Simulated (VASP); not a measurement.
# SbAs (C2) in VASP: further runs

SbAs is run at these levels: PBEsol; tasks: single point.

All numbers are computed with VASP 6.6.1; they aren't measurements. Logs are shortened: lines on timing, memory, paths and dates and some standing lists are left out, and cuts for length are marked.

**1. The cell of the first run**

The structure is monoclinic, space group C2 (No. 5). The conventional cell has a = 6.972 Å, b = 4.025 Å, c = 4.295 Å, α = 90.00°, β = 122.76°, γ = 90.00°. Within 3.4 Å of Sb (site symmetry 2) lie 6 As at 2.57 to 3.38 Å. As (site symmetry 2) has 6 Sb at 2.57 to 3.38 Å within 3.4 Å.

**2. Single point, PBEsol (atom 2 (As) moved by (-0.600, +0.000) A along x and y)**

File INCAR:

```
  PREC = Accurate
  ENCUT = 520
  EDIFF = 1E-6
  ISMEAR = 0
  SIGMA = 0.15
  LREAL = False
  LASPH = True
  NELM = 100
  ALGO = Normal
  ISIF = 2
  LWAVE = False
  LCHARG = False
  GGA = PS
  NBANDS = 12
```

File KPOINTS:

```
Automatic mesh
0
Gamma
  12 12 12
```

File POSCAR:

```
SbAs
1.0
    2.0127488605      1.1620610964      3.6123300000
   -2.0127488605      1.1620610964      3.6123300000
    0.0000000000     -2.3241221929      3.6123300000
Sb As
1 1
Direct
    0.5000000000      0.5000000000      0.5000000000
   -0.1490498919      0.1490498919      0.0000000000
```

Potentials or basis: VASP PAW PBE potentials, release 64 (Sb, As).

Launch:

```bash
cat potpaw_PBE.64/Sb/POTCAR potpaw_PBE.64/As/POTCAR > POTCAR
mpirun -np 1 vasp_std > vasp.out
```

OUTCAR:

```text
PREC = Accurate
   ENCUT = 520
   EDIFF = 1E-6
   ISMEAR = 0
   LREAL = False
   LASPH = True
   NELM = 100
   ISIF = 2
   GGA = PS

 ion  position               nearest neighbor table
   1  0.500  0.500  0.500-   2 2.57   2 2.57   2 3.00   2 3.00
   2  0.851  0.149  0.000-   1 2.57   1 2.57   1 3.00   1 3.00

  LATTYP: Found a trigonal (rhomboedric) cell.
 ALAT       =     4.2954012614
 COS(alpha) =     0.5608613182

  Lattice vectors:

 A1 = (   2.0127488605,   1.1620610964,   3.6123300000)
 A2 = (  -2.0127488605,   1.1620610964,   3.6123300000)
 A3 = (   0.0000000000,  -2.3241221929,   3.6123300000)

Analysis of symmetry for initial positions (statically):
=====================================================================
 Subroutine PRICEL returns:
 Original cell was already a primitive cell.

 Routine SETGRP: Setting up the symmetry group for a
 trigonal (rhombohedral) supercell.

 Subroutine GETGRP returns: Found  2 space group operations
 (whereof  2 operations were pure point group operations)
 out of a pool of 12 trial point group operations.

The static configuration has the point symmetry C_2 .

Analysis of symmetry for dynamics (positions and initial velocities):
=====================================================================
 Subroutine PRICEL returns:
 Original cell was already a primitive cell.

 Routine SETGRP: Setting up the symmetry group for a
 trigonal (rhombohedral) supercell.

 Subroutine GETGRP returns: Found  2 space group operations
 (whereof  2 operations were pure point group operations)
 out of a pool of 12 trial point group operations.

The dynamic configuration has the point symmetry C_2 .

 Subroutine INISYM returns: Found  2 space group operations
 (whereof  2 operations are pure point group operations),
 and found     1 'primitive' translations

----------------------------------------------------------------------------------------

                                     Primitive cell

  volume of cell :      50.6941

  direct lattice vectors                    reciprocal lattice vectors
     2.012748860  1.162061096  3.612330000     0.248416486  0.143423325  0.092276545
    -2.012748860  1.162061096  3.612330000    -0.248416486  0.143423325  0.092276545
     0.000000000 -2.324122193  3.612330000     0.000000000 -0.286846651  0.092276545

  length of vectors
     4.295401261  4.295401261  4.295401261     0.301323683  0.301323683  0.301323683

  position of ions in fractional coordinates (direct lattice)
     0.500000000  0.500000000  0.500000000
     0.850950108  0.149049892  0.000000000

  ion indices of the primitive-cell ions
   primitive index   ion index
                 1           1
                 2           2

----------------------------------------------------------------------------------------

 KPOINTS: Automatic mesh

Automatic generation of k-mesh.
 Grid dimensions read from file:
 generate k-points for:   12   12   12

 Generating k-lattice:

  Cartesian coordinates                     Fractional coordinates (reciprocal lattice)
     0.020701374  0.011951944  0.007689712     0.083333333  0.000000000  0.000000000
    -0.020701374  0.011951944  0.007689712     0.000000000  0.083333333  0.000000000
     0.000000000 -0.023903888  0.007689712     0.000000000  0.000000000  0.083333333

  Length of vectors
     0.025110307  0.025110307  0.025110307

  Shift w.r.t. Gamma in fractional coordinates (k-lattice)
     0.000000000  0.000000000  0.000000000

 Subroutine IBZKPT returns following result:
 ===========================================

 Found    476 irreducible k-points:

 Following reciprocal coordinates:
            Coordinates               Weight
  0.000000  0.000000  0.000000      1.000000
  0.083333 -0.000000  0.000000      4.000000
  0.000000  0.000000  0.083333      2.000000
  0.166667  0.000000  0.000000      4.000000
 -0.000000 -0.000000  0.166667      2.000000
  0.250000  0.000000  0.000000      4.000000
[... 16 lines left out ...]
 -0.333333 -0.000000 -0.083333      4.000000
  0.083333  0.000000  0.333333      4.000000
 [... further k-points ...]
   k-points           NKPTS =    476   k-points in BZ     NKDIM =    476   number of bands    NBANDS=     12
   number of dos      NEDOS =    301   number of ions     NIONS =      2
   total plane-waves  NPLWV =  32768
   dimension x,y,z NGX =    32 NGY =   32 NGZ =   32
   dimension x,y,z NGXF=    64 NGYF=   64 NGZF=   64
   ions per type =               1   1
   NGX,Y,Z   is equivalent  to a cutoff of  12.39, 12.39, 12.39 a.u.
   NGXF,Y,Z  is equivalent  to a cutoff of  24.77, 24.77, 24.77 a.u.
 SYSTEM =  unknown system
   PREC   = accura    normal or accurate (medium, high low for compatibility)
   ISTART =      0    job   : 0-new  1-cont  2-samecut
   ICHARG =      2    charge: 1-file 2-atom 10-const
   ISPIN  =      1    spin polarized calculation?
   LNONCOLLINEAR =      F non collinear calculations
   LSORBIT =      F    spin-orbit coupling
   LASPH  =      T    aspherical Exc in radial PAW
   ENCUT  =  520.0 eV  38.22 Ry    6.18 a.u.   7.99  7.99  7.99*2*pi/ulx,y,z
   NELM   =    100;   NELMIN=  2; NELMDL= -5     # of ELM steps
   EDIFF  = 0.1E-05   stopping-criterion for ELM
   LREAL  =      F    real-space projection
   EDIFFG = 0.1E-04   stopping-criterion for IOM
   NSW    =      0    number of steps for IOM
   IBRION =     -1    ionic relax: 0-MD 1-quasi-New 2-CG
   NFREE  =      0    steps in history (QN), initial steepest desc. (CG)
   ISIF   =      2    stress and relaxation
   ISYM   =      2    0-nonsym 1-usesym 2-fastsym
   POTIM  = 0.5000    time-step for ionic-motion
   TEBEG  =    0.0;   TEEND  =   0.0 temperature during run
   PSTRESS=    0.0 pullay stress
   NELECT =      10.0000    total number of electrons
   NUPDOWN=      -1.0000    fix difference up-down
   EMIN   =  10.00;   EMAX   =-10.00  energy-range for DOS
   EFERMI =   0.00;   METHOD = LEGACY
   ISMEAR =     0;   SIGMA  =   0.15  broadening in eV -4-tet -1-fermi 0-gaus
   EFERMI_NEDOS =   21; number of points for ismear=-14 and -15
   IALGO  =     38    algorithm
   IMIX   =      4    mixing-type and parameters
     AMIX     =   0.40;   BMIX     =  1.00
     AMIX_MAG =   1.60;   BMIX_MAG =  1.00
  volume/ion in A,a.u.               =      25.35       171.05
  Fermi-wavevector in a.u.,A,eV,Ry     =   0.952992  1.800893 12.356717  0.908193
  Thomas-Fermi vector in A             =   2.081606
   LORBIT       =      0    0 simple, 1 ext, 2 COOP (PROOUT), +10 PAW based schemes
   GGA     = PS    functional components
   LHFCALC =     F    Hartree Fock is set to
   AEXX    =    0.0000 exact exchange contribution
   IVDW    =     0    specifies the selected vdW correction
   LEPSILON=     F    determine dielectric tensor
   LRPA    =     F    only Hartree local field effects (RPA)
 non-spin polarized calculation
 Gauss-broadening in eV      SIGMA  =   0.15
  energy-cutoff  :      520.00
  volume of cell :       50.69
 maximum number of plane-waves:      1394
   NGX = 15   NGY = 15   NGZ = 15

 number of electron      10.0000001 magnetization

 Free energy of the ion-electron system (eV)
  ---------------------------------------------------
  ext. energy  EPLUGINS =         0.00000000
  ---------------------------------------------------
  free energy    TOTEN  =        -9.32316774 eV

  energy without entropy =       -9.31751593  energy(sigma->0) =       -9.32034184

 E-fermi :   6.2361     XC(G=0):  -9.9444

 val. band max:        6.2326137609   @ k =   0.0000   0.0000   0.5000
 cond. band min:       6.2372780307   @ k =   0.0833  -0.0000  -0.4167
 fundamental gap:      0.0046642698
 Fermi energy:         6.2361081644

 k-point     1 :       0.0000    0.0000    0.0000
  band No.  band energies     occupation
      1      -7.4636      2.00000
      2       1.3893      2.00000
      3       3.0984      2.00000
      4       5.2167      2.00000
      5       5.3655      2.00000
      6       8.2394      0.00000
      7       8.3525      0.00000
      8      10.7379      0.00000
      9      11.2217      0.00000
     10      13.3849      0.00000
     11      13.5414      0.00000
     12      13.8410      0.00000

 k-point     2 :       0.0833   -0.0000    0.0000
  band No.  band energies     occupation
      1      -7.3895      2.00000
      2       1.1201      2.00000
      3       3.1227      2.00000
      4       5.2068      2.00000
      5       5.2907      2.00000
      6       8.1151      0.00000
      7       8.3640      0.00000
      8      10.3823      0.00000
      9      11.3659      0.00000
     10      12.6584      0.00000
     11      13.1883      0.00000
     12      14.5312      0.00000

 k-point     3 :       0.0000    0.0000    0.0833
  band No.  band energies     occupation
      1      -7.3795      2.00000
      2       0.9315      2.00000
      3       3.3497      2.00000
      4       5.1839      2.00000
      5       5.2875      2.00000
      6       8.1613      0.00000
      7       8.3537      0.00000
      8      10.4216      0.00000
      9      11.3910      0.00000
     10      12.6461      0.00000
     11      13.1870      0.00000
     12      14.2760      0.00000

 k-point     4 :       0.1667    0.0000    0.0000
  band No.  band energies     occupation
      1      -7.1718      2.00000
      2       0.4336      2.00000
      3       3.1470      2.00000
      4       5.1013      2.00000
      5       5.2065      2.00000
      6       7.7794      0.00000
      7       8.3220      0.00000
      8       9.6535      0.00000
      9      11.7363      0.00000
     10      12.1166      0.00000
     11      13.2637      0.00000
     12      15.7213      0.00000

 k-point     5 :      -0.0000   -0.0000    0.1667
  band No.  band energies     occupation
      1      -7.1287      2.00000
      2      -0.0177      2.00000
      3       3.6838      2.00000
      4       5.0566      2.00000
      5       5.1822      2.00000
      6       7.8898      0.00000
      7       8.3727      0.00000
      8       9.7904      0.00000
      9      11.6432      0.00000
     10      12.1742      0.00000
     11      13.0692      0.00000
     12      15.4270      0.00000
[... 228 lines left out ...]
      1      -6.8044      2.00000
      2      -0.9115      2.00000
      3       3.6182      2.00000
      4       4.5969      2.00000
      5       5.5167      2.00000
      6       7.6471      0.00000
      7       8.3191      0.00000
      8       9.8723      0.00000
      9      11.5346      0.00000
     10      12.3707      0.00000
     11      13.8868      0.00000
     12      16.1246      0.00000

 k-point    22 :       0.3333    0.0833   -0.0000
  band No.  band energies     occupation
      1      -6.4900      2.00000
      2      -1.1088      2.00000
      3       2.8231      2.00000
      4       4.1453      2.00000
      5       5.7663      1.99999
      6       6.8757      0.00000
      7       8.2298      0.00000
      8       9.1066      0.00000
      9      12.4160      0.00000
     10      13.2224      0.00000
     11      14.5891      0.00000
     12      17.7536      0.00000

 k-point    23 :      -0.3333   -0.0000   -0.0833
  band No.  band energies     occupation
      1      -6.4921      2.00000
      2      -1.1339      2.00000
      3       2.7845      2.00000
      4       4.5181      2.00000
      5       5.6959      2.00000
      6       6.4661      0.03012
      7       8.5775      0.00000
      8       8.9574      0.00000
      9      12.0642      0.00000
     10      13.1853      0.00000
     11      15.0719      0.00000
     12      17.4929      0.00000

 k-point    24 :       0.0833    0.0000    0.3333
  band No.  band energies     occupation
      1      -6.2912      2.00000
      2      -1.9519      2.00000
      3       3.5393      2.00000
      4       4.4350      2.00000
      5       5.3211      2.00000
      6       7.2656      0.00000
      7       8.4260      0.00000
      8       9.5089      0.00000
      9      11.9417      0.00000
     10      12.8979      0.00000
     11      14.8356      0.00000
     12      16.7022      0.00000

 [... further k-points ...]

------------------------ aborting loop because EDIFF is reached ----------------------------------------

  FORCE on cell =-STRESS in cart. coord.  units (eV):
  Direction    XX          YY          ZZ          XY          YZ          ZX
  --------------------------------------------------------------------------------------
  -------------------------------------------------------------------------------------
  Total        2.2115168      0.2207791      0.2938028      0.0000000     -1.6370982      0.0000000
  in kB       69.8945983      6.9776838      9.2855867      0.0000000    -51.7402001      0.0000000
  external PRESSURE =      28.7192896 kB  Pullay stress =       0.0000000 kB

 VOLUME and BASIS-vectors are now :
 -----------------------------------------------------------------------------
  energy-cutoff  :      520.00
  volume of cell :       50.69
      direct lattice vectors                 reciprocal lattice vectors
     2.012748860  1.162061096  3.612330000     0.248416486  0.143423325  0.092276545
    -2.012748860  1.162061096  3.612330000    -0.248416486  0.143423325  0.092276545
     0.000000000 -2.324122193  3.612330000     0.000000000 -0.286846651  0.092276545

 POSITION                                       TOTAL-FORCE (eV/Angst)
 -----------------------------------------------------------------------------------
      0.00000     -0.00000      5.41850        -1.833874     -0.000000     -0.000000
      1.41275      1.16206      3.61233         1.833874      0.000000      0.000000
 -----------------------------------------------------------------------------------
    total drift:                                0.000160     -0.000000      0.000000

  FREE ENERGIE OF THE ION-ELECTRON SYSTEM (eV)
  ---------------------------------------------------
  free  energy   TOTEN  =        -9.3231677398 eV

  energy  without entropy=       -9.3175159324  energy(sigma->0) =       -9.32034184
```

Wall time 1.9 min (1 thread of Intel Xeon Platinum 8488C (Sapphire Rapids), shared host); peak memory 0.44 GiB.

What came out:

```
Free energy            : -9.3232 eV
Pressure               : 2.9 GPa
Largest force          : 1.834 eV/Å
Band gap on the k mesh : zero (bands 5 and 6 overlap by 0.88 eV)
```

Forces on the atoms (eV/Å):
```
Sb  -1.834  0.000  0.000
As   1.834  0.000  0.000
```

Caveat: the cell differs from its parent crystal (atom 2 (As) moved by (-0.600, +0.000) A along x and y); the stress differs along the axes, from 1 to 7 GPa; the PAW data sets were made with another functional, which shifts forces and pressure a little; spin-orbit coupling is left out, which moves the levels of the heavy elements.

**3. Single point, PBEsol (atom 2 (As) moved by (-0.300, +0.000) A along x and y)**

File INCAR:

```
SYSTEM = SbAs
PREC = Accurate
ENCUT = 520
EDIFF = 1E-6
ISMEAR = 0
SIGMA = 0.15
LREAL = .False.
LASPH = .True.
NELM = 80
ALGO = Normal
ISIF = 2
LWAVE = .False.
LCHARG = .False.
GGA = PS
NBANDS = 12
```

File KPOINTS:

```
Automatic mesh
0
Gamma
  12 12 12
  0 0 0
```

POSCAR: that of step 2 with these lines changed.

```diff
@@ -9,2 +9,2 @@
     0.5000000000      0.5000000000      0.5000000000
-   -0.1490498919      0.1490498919      0.0000000000
+   -0.0745249459      0.0745249459      0.0000000000
```

Potentials or basis: VASP PAW PBE potentials, release 64 (Sb, As).

Launch:

```bash
cat potpaw_PBE.64/Sb/POTCAR potpaw_PBE.64/As/POTCAR > POTCAR
mpirun -np 1 vasp_std > vasp.out
```

It took 99 s on 1 thread of Intel Xeon Platinum 8488C (Sapphire Rapids), shared host; peak memory 0.44 GiB.

It converged, with:

```
Free energy            : -9.5907 eV
Pressure               : -2.1 GPa
Largest force          : 0.097 eV/Å
Band gap on the k mesh : zero (bands 5 and 6 overlap by 1.02 eV)
```

Forces on the atoms (eV/Å):
```
Sb  -0.097  0.000  0.000
As   0.097  0.000  0.000
```

Stress tensor (GPa, compression positive):
```
 1.80  0.00  0.00
 0.00 -2.07 -0.66
 0.00 -0.66 -5.95
```

Levels at points of the mesh, in eV from the Fermi level:
| k point | band 2 | band 3 | band 4 | band 5 | band 6 | band 7 | band 8 | band 9 |
| --- | --- | --- | --- | --- | --- | --- | --- | --- |
| (0.00, 0.00, 0.00) | -5.03 | -2.55 | -1.19 | -1.12 | 3.02 | 3.14 | 4.09 | 4.95 |
| (0.50, 0.00, 0.00) | -9.34 | -1.94 | -0.93 | -0.83 | -0.15 | 0.56 | 0.93 | 8.01 |
| (0.00, 0.00, 0.50) | -9.81 | -1.62 | -1.43 | -0.66 | 0.04 | 0.72 | 1.02 | 8.12 |
| (0.50, 0.50, 0.00) | -7.65 | -5.91 | -4.17 | -3.00 | 1.88 | 5.78 | 6.07 | 7.03 |
| (0.50, 0.00, 0.50) | -8.14 | -5.52 | -3.99 | -3.23 | 2.18 | 5.59 | 5.83 | 7.20 |
| (0.50, 0.50, 0.50) | -10.24 | -0.96 | -0.96 | 0.43 | 0.81 | 1.15 | 1.59 | 8.31 |

Caveat: the cell differs from its parent crystal (atom 2 (As) moved by (-0.300, +0.000) A along x and y); the stress differs along the axes, from -6 to 2 GPa; the PAW data sets were made with another functional, which shifts forces and pressure a little; spin-orbit coupling is left out, which moves the levels of the heavy elements.
